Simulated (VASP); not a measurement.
# LuC2 (Immm) in VASP: notebook

The runs below take LuC2 through electron localisation function, single point, with PBE+D3, PBE.

Everything below comes from runs of VASP 6.6.1. Logs are shortened: lines on timing, memory, paths and dates and some standing lists are left out, and cuts for length are marked.

## (1) The crystal as given

The structure is orthorhombic, space group Immm (No. 71). The conventional cell has a = 3.556 Å, b = 4.674 Å, c = 4.863 Å, α = 90.00°, β = 90.00°, γ = 90.00°. Lu (site symmetry mmm) has 8 C at 2.45 to 2.52 Å as nearest neighbours. Around C (site symmetry m2m) lie 1 C at 1.31 Å.

The cell comes from a database or a generator and needn't be the stable form of this composition.

## (2) Electron localisation function, PBE+D3

Contents of INCAR:

```
SYSTEM = LuC2
  ALGO = Normal
  EDIFF = 1E-6
  ENCUT = 520
  GGA = PE
  ISIF = 2
  ISMEAR = 1
  IVDW = 11
  LASPH = .True.
  LCHARG = .True.
  LELF = .True.
  LREAL = .False.
  LWAVE = .False.
  NELM = 80
  PREC = Normal
  SIGMA = 0.02
```

Contents of LuC2.cif:

```cif
data_LuC2
_cell_length_a 3.55609233
_cell_length_b 4.67350772
_cell_length_c 4.86301200
_cell_angle_alpha 90.00000000
_cell_angle_beta 90.00000000
_cell_angle_gamma 90.00000000
_space_group_name_H-M_alt 'Immm'
_space_group_name_Hall '-I 2 2'
_space_group_IT_number 71
loop_
_space_group_symop_operation_xyz
'x,y,z'
'-x,-y,-z'
'-x,-y,z'
'x,y,-z'
'x,-y,-z'
'-x,y,z'
'-x,y,-z'
'x,-y,z'
'x+1/2,y+1/2,z+1/2'
'-x+1/2,-y+1/2,-z+1/2'
'-x+1/2,-y+1/2,z+1/2'
'x+1/2,y+1/2,-z+1/2'
'x+1/2,-y+1/2,-z+1/2'
'-x+1/2,y+1/2,z+1/2'
'-x+1/2,y+1/2,-z+1/2'
'x+1/2,-y+1/2,z+1/2'
loop_
_atom_site_label
_atom_site_type_symbol
_atom_site_symmetry_multiplicity
_atom_site_Wyckoff_symbol
_atom_site_fract_x
_atom_site_fract_y
_atom_site_fract_z
_atom_site_occupancy
Lu1 Lu 2 a 0.0000000000 0.0000000000 0.0000000000 1
C1 C 4 h 0.0000000000 0.8597850000 0.5000000000 1
```

Contents of KPOINTS:

```
k-points
0
Gamma
  8 6 6
  0 0 0
```

Contents of POSCAR:

```
Lu C 
 1.0000000000000000
     3.5560923299999998    0.0000000000000000    0.0000000000000000
     0.0000000000000000    4.6735077199999999    0.0000000000000000
     0.0000000000000000    0.0000000000000000    4.8630120000000003
 Lu  C  
   2   4
Cartesian
  0.0000000000000000  0.0000000000000000  0.0000000000000000
  1.7780461649999999  2.3367538600000000  2.4315060000000002
  0.0000000000000000  4.0182118350401996  2.4315059999999997
  0.0000000000000000  0.6552958849598004  2.4315060000000002
  1.7780461649999999  1.6814579750402001  0.0000000000000000
  1.7780461649999999  2.9920497449598003  0.0000000000000003
```

Potentials or basis: VASP PAW PBE potentials, release 64 (Lu_3, C), 4f in core.

Command:

```
$ ase convert -i cif -o vasp LuC2.cif POSCAR
$ cat potpaw_PBE.64/Lu_3/POTCAR potpaw_PBE.64/C/POTCAR > POTCAR
$ mpirun -np 1 vasp_std > vasp.out
```

OUTCAR:

```text
SYSTEM = LuC2
   EDIFF = 1E-6
   ENCUT = 520
   GGA = PE
   ISIF = 2
   ISMEAR = 1
   IVDW = 11
   LASPH = .True.
   LREAL = .False.
   NELM = 80
   PREC = Normal
 IVDW          = 11

 ion  position               nearest neighbor table
   1  0.000  0.000  0.000-   5 2.45   6 2.45   5 2.45   6 2.45   3 2.52   4 2.52   3 2.52   4 2.52

   2  0.500  0.500  0.500-   3 2.45   4 2.45   3 2.45   4 2.45   5 2.52   6 2.52   5 2.52   6 2.52

   3  0.000  0.860  0.500-   4 1.31   2 2.45   2 2.45   1 2.52   1 2.52
   4  0.000  0.140  0.500-   3 1.31   2 2.45   2 2.45   1 2.52   1 2.52
   5  0.500  0.360  0.000-   6 1.31   1 2.45   1 2.45   2 2.52   2 2.52
   6  0.500  0.640  0.000-   5 1.31   1 2.45   1 2.45   2 2.52   2 2.52

  LATTYP: Found a simple orthorhombic cell.
 ALAT       =     3.5560923300
 B/A-ratio  =     1.3142256405
 C/A-ratio  =     1.3675156742

  Lattice vectors:

 A1 = (   3.5560923300,   0.0000000000,   0.0000000000)
 A2 = (   0.0000000000,   4.6735077200,   0.0000000000)
 A3 = (   0.0000000000,   0.0000000000,   4.8630120000)

Analysis of symmetry for initial positions (statically):
=====================================================================
 Subroutine PRICEL returns following result:

  LATTYP: Found a body centered orthorhombic cell.
 ALAT       =     3.5560923300
 B/A-ratio  =     1.3142256405
 C/A-ratio  =     1.3675156742

  Lattice vectors:

 A1 = (  -1.7780461650,  -2.3367538600,  -2.4315060000)
 A2 = (   1.7780461650,   2.3367538600,  -2.4315060000)
 A3 = (   1.7780461650,  -2.3367538600,   2.4315060000)

   2 primitive cells build up your supercell.

 Routine SETGRP: Setting up the symmetry group for a
 simple orthorhombic supercell.

 Subroutine GETGRP returns: Found  8 space group operations
 (whereof  8 operations were pure point group operations)
 out of a pool of  8 trial point group operations.

The static configuration has the point symmetry D_2h.

Analysis of symmetry for dynamics (positions and initial velocities):
=====================================================================
 Subroutine PRICEL returns following result:

  LATTYP: Found a body centered orthorhombic cell.
 ALAT       =     3.5560923300
 B/A-ratio  =     1.3142256405
 C/A-ratio  =     1.3675156742

  Lattice vectors:

 A1 = (  -1.7780461650,  -2.3367538600,  -2.4315060000)
 A2 = (   1.7780461650,   2.3367538600,  -2.4315060000)
 A3 = (   1.7780461650,  -2.3367538600,   2.4315060000)

   2 primitive cells build up your supercell.

 Routine SETGRP: Setting up the symmetry group for a
 simple orthorhombic supercell.

 Subroutine GETGRP returns: Found  8 space group operations
 (whereof  8 operations were pure point group operations)
 out of a pool of  8 trial point group operations.

The dynamic configuration has the point symmetry D_2h.

 Subroutine INISYM returns: Found  8 space group operations
 (whereof  8 operations are pure point group operations),
 and found     2 'primitive' translations

----------------------------------------------------------------------------------------

                                     Primitive cell

  volume of cell :      40.4102

  direct lattice vectors                    reciprocal lattice vectors
    -1.778046165 -2.336753860 -2.431506000     0.000000000 -0.213972044 -0.205633875
     1.778046165  2.336753860 -2.431506000     0.281207547 -0.000000000 -0.205633875
     1.778046165 -2.336753860  2.431506000     0.281207547 -0.213972044 -0.000000000

  length of vectors
     3.812359925  3.812359925  3.812359925     0.296764766  0.348371891  0.353357779

  position of ions in fractional coordinates (direct lattice)
     0.000000000  0.000000000  0.000000000
     0.640215000  0.500000000  0.140215000
     0.359785000  0.500000000  0.859785000

  ion indices of the primitive-cell ions
   primitive index   ion index
                 1           1
                 2           3
                 3           4

----------------------------------------------------------------------------------------

 KPOINTS: k-points

Automatic generation of k-mesh.
 Grid dimensions read from file:
 generate k-points for:    8    6    6

 Generating k-lattice:

  Cartesian coordinates                     Fractional coordinates (reciprocal lattice)
     0.035150943  0.000000000  0.000000000     0.125000000  0.000000000  0.000000000
     0.000000000  0.035662007  0.000000000     0.000000000  0.166666667  0.000000000
     0.000000000  0.000000000  0.034272312     0.000000000  0.000000000  0.166666667

  Length of vectors
     0.035150943  0.035662007  0.034272312

  Shift w.r.t. Gamma in fractional coordinates (k-lattice)
     0.000000000  0.000000000  0.000000000

 Subroutine IBZKPT returns following result:
 ===========================================

 Found     80 irreducible k-points:

 Following reciprocal coordinates:
            Coordinates               Weight
  0.000000  0.000000  0.000000      1.000000
  0.125000  0.000000  0.000000      2.000000
  0.250000  0.000000  0.000000      2.000000
  0.375000  0.000000  0.000000      2.000000
  0.500000  0.000000  0.000000      1.000000
  0.000000  0.166667  0.000000      2.000000
[... 16 lines left out ...]
  0.250000  0.000000  0.166667      4.000000
  0.375000  0.000000  0.166667      4.000000
 [... further k-points ...]
   k-points           NKPTS =     80   k-points in BZ     NKDIM =     80   number of bands    NBANDS=     21
   number of dos      NEDOS =    301   number of ions     NIONS =      6
   total plane-waves  NPLWV =  15680
   dimension x,y,z NGX =    20 NGY =   28 NGZ =   28
   dimension x,y,z NGXF=    40 NGYF=   56 NGZF=   56
   ions per type =               2   4
   NGX,Y,Z   is equivalent  to a cutoff of   9.35,  9.96,  9.57 a.u.
   NGXF,Y,Z  is equivalent  to a cutoff of  18.70, 19.92, 19.14 a.u.
 SYSTEM =  LuC2
   PREC   = normal    normal or accurate (medium, high low for compatibility)
   ISTART =      0    job   : 0-new  1-cont  2-samecut
   ICHARG =      2    charge: 1-file 2-atom 10-const
   ISPIN  =      1    spin polarized calculation?
   LNONCOLLINEAR =      F non collinear calculations
   LSORBIT =      F    spin-orbit coupling
   LASPH  =      T    aspherical Exc in radial PAW
   ENCUT  =  520.0 eV  38.22 Ry    6.18 a.u.   6.61  8.69  9.04*2*pi/ulx,y,z
   NELM   =     80;   NELMIN=  2; NELMDL= -5     # of ELM steps
   EDIFF  = 0.1E-05   stopping-criterion for ELM
   LREAL  =      F    real-space projection
   EDIFFG = 0.1E-04   stopping-criterion for IOM
   NSW    =      0    number of steps for IOM
   IBRION =     -1    ionic relax: 0-MD 1-quasi-New 2-CG
   NFREE  =      0    steps in history (QN), initial steepest desc. (CG)
   ISIF   =      2    stress and relaxation
   ISYM   =      2    0-nonsym 1-usesym 2-fastsym
   POTIM  = 0.5000    time-step for ionic-motion
   TEBEG  =    0.0;   TEEND  =   0.0 temperature during run
   PSTRESS=    0.0 pullay stress
   NELECT =      34.0000    total number of electrons
   NUPDOWN=      -1.0000    fix difference up-down
   EMIN   =  10.00;   EMAX   =-10.00  energy-range for DOS
   EFERMI =   0.00;   METHOD = LEGACY
   ISMEAR =     1;   SIGMA  =   0.02  broadening in eV -4-tet -1-fermi 0-gaus
   EFERMI_NEDOS =   21; number of points for ismear=-14 and -15
   IALGO  =     38    algorithm
   IMIX   =      4    mixing-type and parameters
     AMIX     =   0.40;   BMIX     =  1.00
     AMIX_MAG =   1.60;   BMIX_MAG =  1.00
  volume/ion in A,a.u.               =      13.47        90.90
  Fermi-wavevector in a.u.,A,eV,Ry     =   1.226669  2.318068 20.472912  1.504717
  Thomas-Fermi vector in A             =   2.361661
   LORBIT       =      0    0 simple, 1 ext, 2 COOP (PROOUT), +10 PAW based schemes
   GGA     = PE    functional components
   LHFCALC =     F    Hartree Fock is set to
   AEXX    =    0.0000 exact exchange contribution
   IVDW    =    11    specifies the selected vdW correction
   LEPSILON=     F    determine dielectric tensor
   LRPA    =     F    only Hartree local field effects (RPA)
 non-spin polarized calculation
 Methfessel and Paxton  Order N= 1 SIGMA  =   0.02
  energy-cutoff  :      520.00
  volume of cell :       80.82
 maximum number of plane-waves:      2202
   NGX = 13   NGY = 17   NGZ = 19

 number of electron      34.0000000 magnetization

 Free energy of the ion-electron system (eV)
  ---------------------------------------------------
  ext. energy  EPLUGINS =         0.00000000
  ---------------------------------------------------
  free energy    TOTEN  =       -46.51415422 eV

  energy without entropy =      -46.51402417  energy(sigma->0) =      -46.51411087

 E-fermi :   4.7175     XC(G=0): -10.8487

 val. band max:        4.7106467698   @ k =   0.3750   0.3333   0.5000
 cond. band min:       4.7181165652   @ k =   0.1250   0.5000   0.0000
 fundamental gap:      0.0074697953
 Fermi energy:         4.7174932041

 k-point     1 :       0.0000    0.0000    0.0000
  band No.  band energies     occupation
      1     -22.2451      2.00000
      2     -22.2154      2.00000
      3     -22.0806      2.00000
      4     -22.0748      2.00000
      5     -22.0413      2.00000
      6     -22.0077      2.00000
[... 13 lines left out ...]
     20       5.8769      0.00000
     21       7.2286      0.00000

 k-point     2 :       0.1250    0.0000    0.0000
  band No.  band energies     occupation
      1     -22.2329      2.00000
      2     -22.2056      2.00000
      3     -22.1144      2.00000
      4     -22.0754      2.00000
      5     -22.0481      2.00000
      6     -22.0448      2.00000
[... 13 lines left out ...]
     20       6.1404      0.00000
     21       6.9761      0.00000
[... 487 lines left out ...]
      5     -22.0876      2.00000
      6     -22.0571      2.00000
[... 13 lines left out ...]
     20       6.8777      0.00000
     21       7.3233      0.00000

 k-point    24 :       0.3750    0.0000    0.1667
  band No.  band energies     occupation
      1     -22.2830      2.00000
      2     -22.2582      2.00000
      3     -22.1541      2.00000
      4     -22.1303      2.00000
      5     -22.0972      2.00000
      6     -22.0754      2.00000
[... 13 lines left out ...]
     20       6.7243      0.00000
     21       7.1563      0.00000

 [... further k-points ...]

------------------------ aborting loop because EDIFF is reached ----------------------------------------

 Edisp (eV)   -1.03562

 E8    (eV) :    -0.6090

  FORCE on cell =-STRESS in cart. coord.  units (eV):
  Direction    XX          YY          ZZ          XY          YZ          ZX
  --------------------------------------------------------------------------------------
  -------------------------------------------------------------------------------------
  Total      -1.11756    -1.19760    -0.70975     0.00000     0.00000     0.00000
  in kB     -22.15434   -23.74109   -14.07002     0.00000     0.00000     0.00000
  external pressure =      -19.99 kB  Pullay stress =        0.00 kB

 VOLUME and BASIS-vectors are now :
 -----------------------------------------------------------------------------
  energy-cutoff  :      520.00
  volume of cell :       80.82
      direct lattice vectors                 reciprocal lattice vectors
     3.556092330  0.000000000  0.000000000     0.281207547  0.000000000  0.000000000
     0.000000000  4.673507720  0.000000000     0.000000000  0.213972044  0.000000000
     0.000000000  0.000000000  4.863012000     0.000000000  0.000000000  0.205633875

 POSITION                                       TOTAL-FORCE (eV/Angst)
 -----------------------------------------------------------------------------------
      0.00000      0.00000      0.00000        -0.000000      0.000000     -0.000000
      1.77805      2.33675      2.43151        -0.000000      0.000000     -0.000000
      0.00000      4.01821      2.43151         0.000000      0.124591      0.000000
      0.00000      0.65530      2.43151        -0.000000     -0.124591     -0.000000
      1.77805      1.68146      0.00000         0.000000      0.124591      0.000000
      1.77805      2.99205      0.00000        -0.000000     -0.124591     -0.000000
 -----------------------------------------------------------------------------------
    total drift:                                0.000000      0.000000     -0.000000

  FREE ENERGIE OF THE ION-ELECTRON SYSTEM (eV)
  ---------------------------------------------------
  free  energy   TOTEN  =       -47.5497754357 eV

  energy  without entropy=      -47.5496453817  energy(sigma->0) =      -47.54973208
```

It took 55 s on 1 thread of Intel Xeon Platinum 8488C (Sapphire Rapids), shared host; peak memory 0.24 GiB.

What came out:

| Property | Result |
| --- | --- |
| Free energy | -47.5498 eV |
| Pressure | -2.0 GPa |
| Largest force | 0.125 eV/Å |
| Band gap on the k mesh | none (metal or under the smearing width) |
| Dispersion energy per atom | -0.173 eV |

Forces on the atoms (eV/Å):
```
Lu   0.000  0.000  0.000
Lu   0.000  0.000  0.000
C    0.000  0.125  0.000
C    0.000 -0.125  0.000
C    0.000  0.125  0.000
C    0.000 -0.125  0.000
```

Stress tensor (GPa, compression positive):
```
-2.22  0.00  0.00
 0.00 -2.37  0.00
 0.00  0.00 -1.41
```

Levels at points of the mesh, in eV from the Fermi level:
| k point | band 14 | band 15 | band 16 | band 17 | band 18 | band 19 | band 20 | band 21 |
| --- | --- | --- | --- | --- | --- | --- | --- | --- |
| (0.00, 0.00, 0.00) | -3.85 | -3.06 | -3.05 | -2.43 | -0.84 | 0.86 | 1.16 | 2.51 |
| (0.50, 0.00, 0.00) | -4.32 | -3.37 | -3.37 | -0.18 | -0.18 | 2.04 | 2.06 | 2.27 |
| (0.00, 0.50, 0.00) | -4.30 | -3.01 | -3.01 | 0.40 | 0.40 | 1.70 | 1.70 | 3.05 |
| (0.50, 0.50, 0.00) | -4.44 | -3.89 | -3.89 | -1.98 | -1.98 | -0.27 | -0.27 | 4.54 |
| (0.00, 0.00, 0.50) | -4.76 | -3.71 | -3.71 | 0.04 | 0.04 | 1.17 | 1.34 | 1.40 |
| (0.50, 0.00, 0.50) | -4.73 | -3.98 | -3.98 | 0.75 | 0.75 | 3.55 | 3.79 | 3.88 |
| (0.00, 0.50, 0.50) | -4.47 | -3.26 | -3.26 | 1.37 | 1.37 | 1.65 | 1.65 | 2.90 |
| (0.50, 0.50, 0.50) | -5.44 | -4.38 | -4.38 | -0.46 | -0.46 | 0.97 | 0.97 | 3.74 |

Caveat: pairwise dispersion overbinds metals, which lowers pressure and volume. Spin-orbit coupling is left out, which matters for the levels of Lu.

## (3) Single point, PBE

Contents of INCAR:

```
  PREC = Accurate
  ENCUT = 520
  EDIFF = 1E-7
  ISMEAR = 0
  SIGMA = 0.05
  LREAL = F
  LASPH = T
  NELM = 80
  ALGO = Normal
  ISIF = 2
  LWAVE = F
  LCHARG = T
  GGA = PE
  LELF = T
  LVHAR = T
```

Contents of KPOINTS:

```
Automatic mesh
0
Gamma
  9 9 9
```

Contents of POSCAR:

```
LuC2
3.8124
   -0.466384997429      0.612935122102      0.637788794460
    0.466384997429     -0.612935122102      0.637788794460
    0.466384997429      0.612935122102     -0.637788794460
Lu C
1 2
Direct
    0.0000000000      0.0000000000      0.0000000000
    0.3597850000      0.5000000000      0.8597850000
    0.6402150000      0.5000000000      0.1402150000
```

Potentials or basis: VASP PAW PBE potentials, release 64 (Lu_3, C), 4f in core.

Command:

```
$ cat potpaw_PBE.64/Lu_3/POTCAR potpaw_PBE.64/C/POTCAR > POTCAR
$ mpirun -np 1 vasp_std > vasp.out
```

Run time: 38 s. Hardware: 1 thread of AMD EPYC 9R14 (Zen 4), shared host; peak memory 0.18 GiB.

The run converged. Its results:

| Quantity | Value |
| --- | --- |
| Free energy | -23.2623 eV |
| Pressure | -0.3 GPa |
| Largest force | 0.225 eV/Å |
| Band gap on the k mesh | none (metal or under the smearing width) |

Forces on the atoms (eV/Å):
```
Lu   0.000  0.000  0.000
C    0.000  0.225  0.000
C    0.000 -0.225  0.000
```

Stress tensor (GPa, compression positive):
```
 0.35  0.00  0.00
 0.00 -1.78  0.00
 0.00  0.00  0.46
```

Levels at points of the mesh, in eV from the Fermi level:
| k point | band 6 | band 7 | band 8 | band 9 | band 10 | band 11 |
| --- | --- | --- | --- | --- | --- | --- |
| (0.00, 0.00, 0.00) | -5.44 | -3.00 | -2.99 | -2.37 | -0.78 | 2.52 |

The run has no spin-orbit coupling, so splittings on Lu are missing.
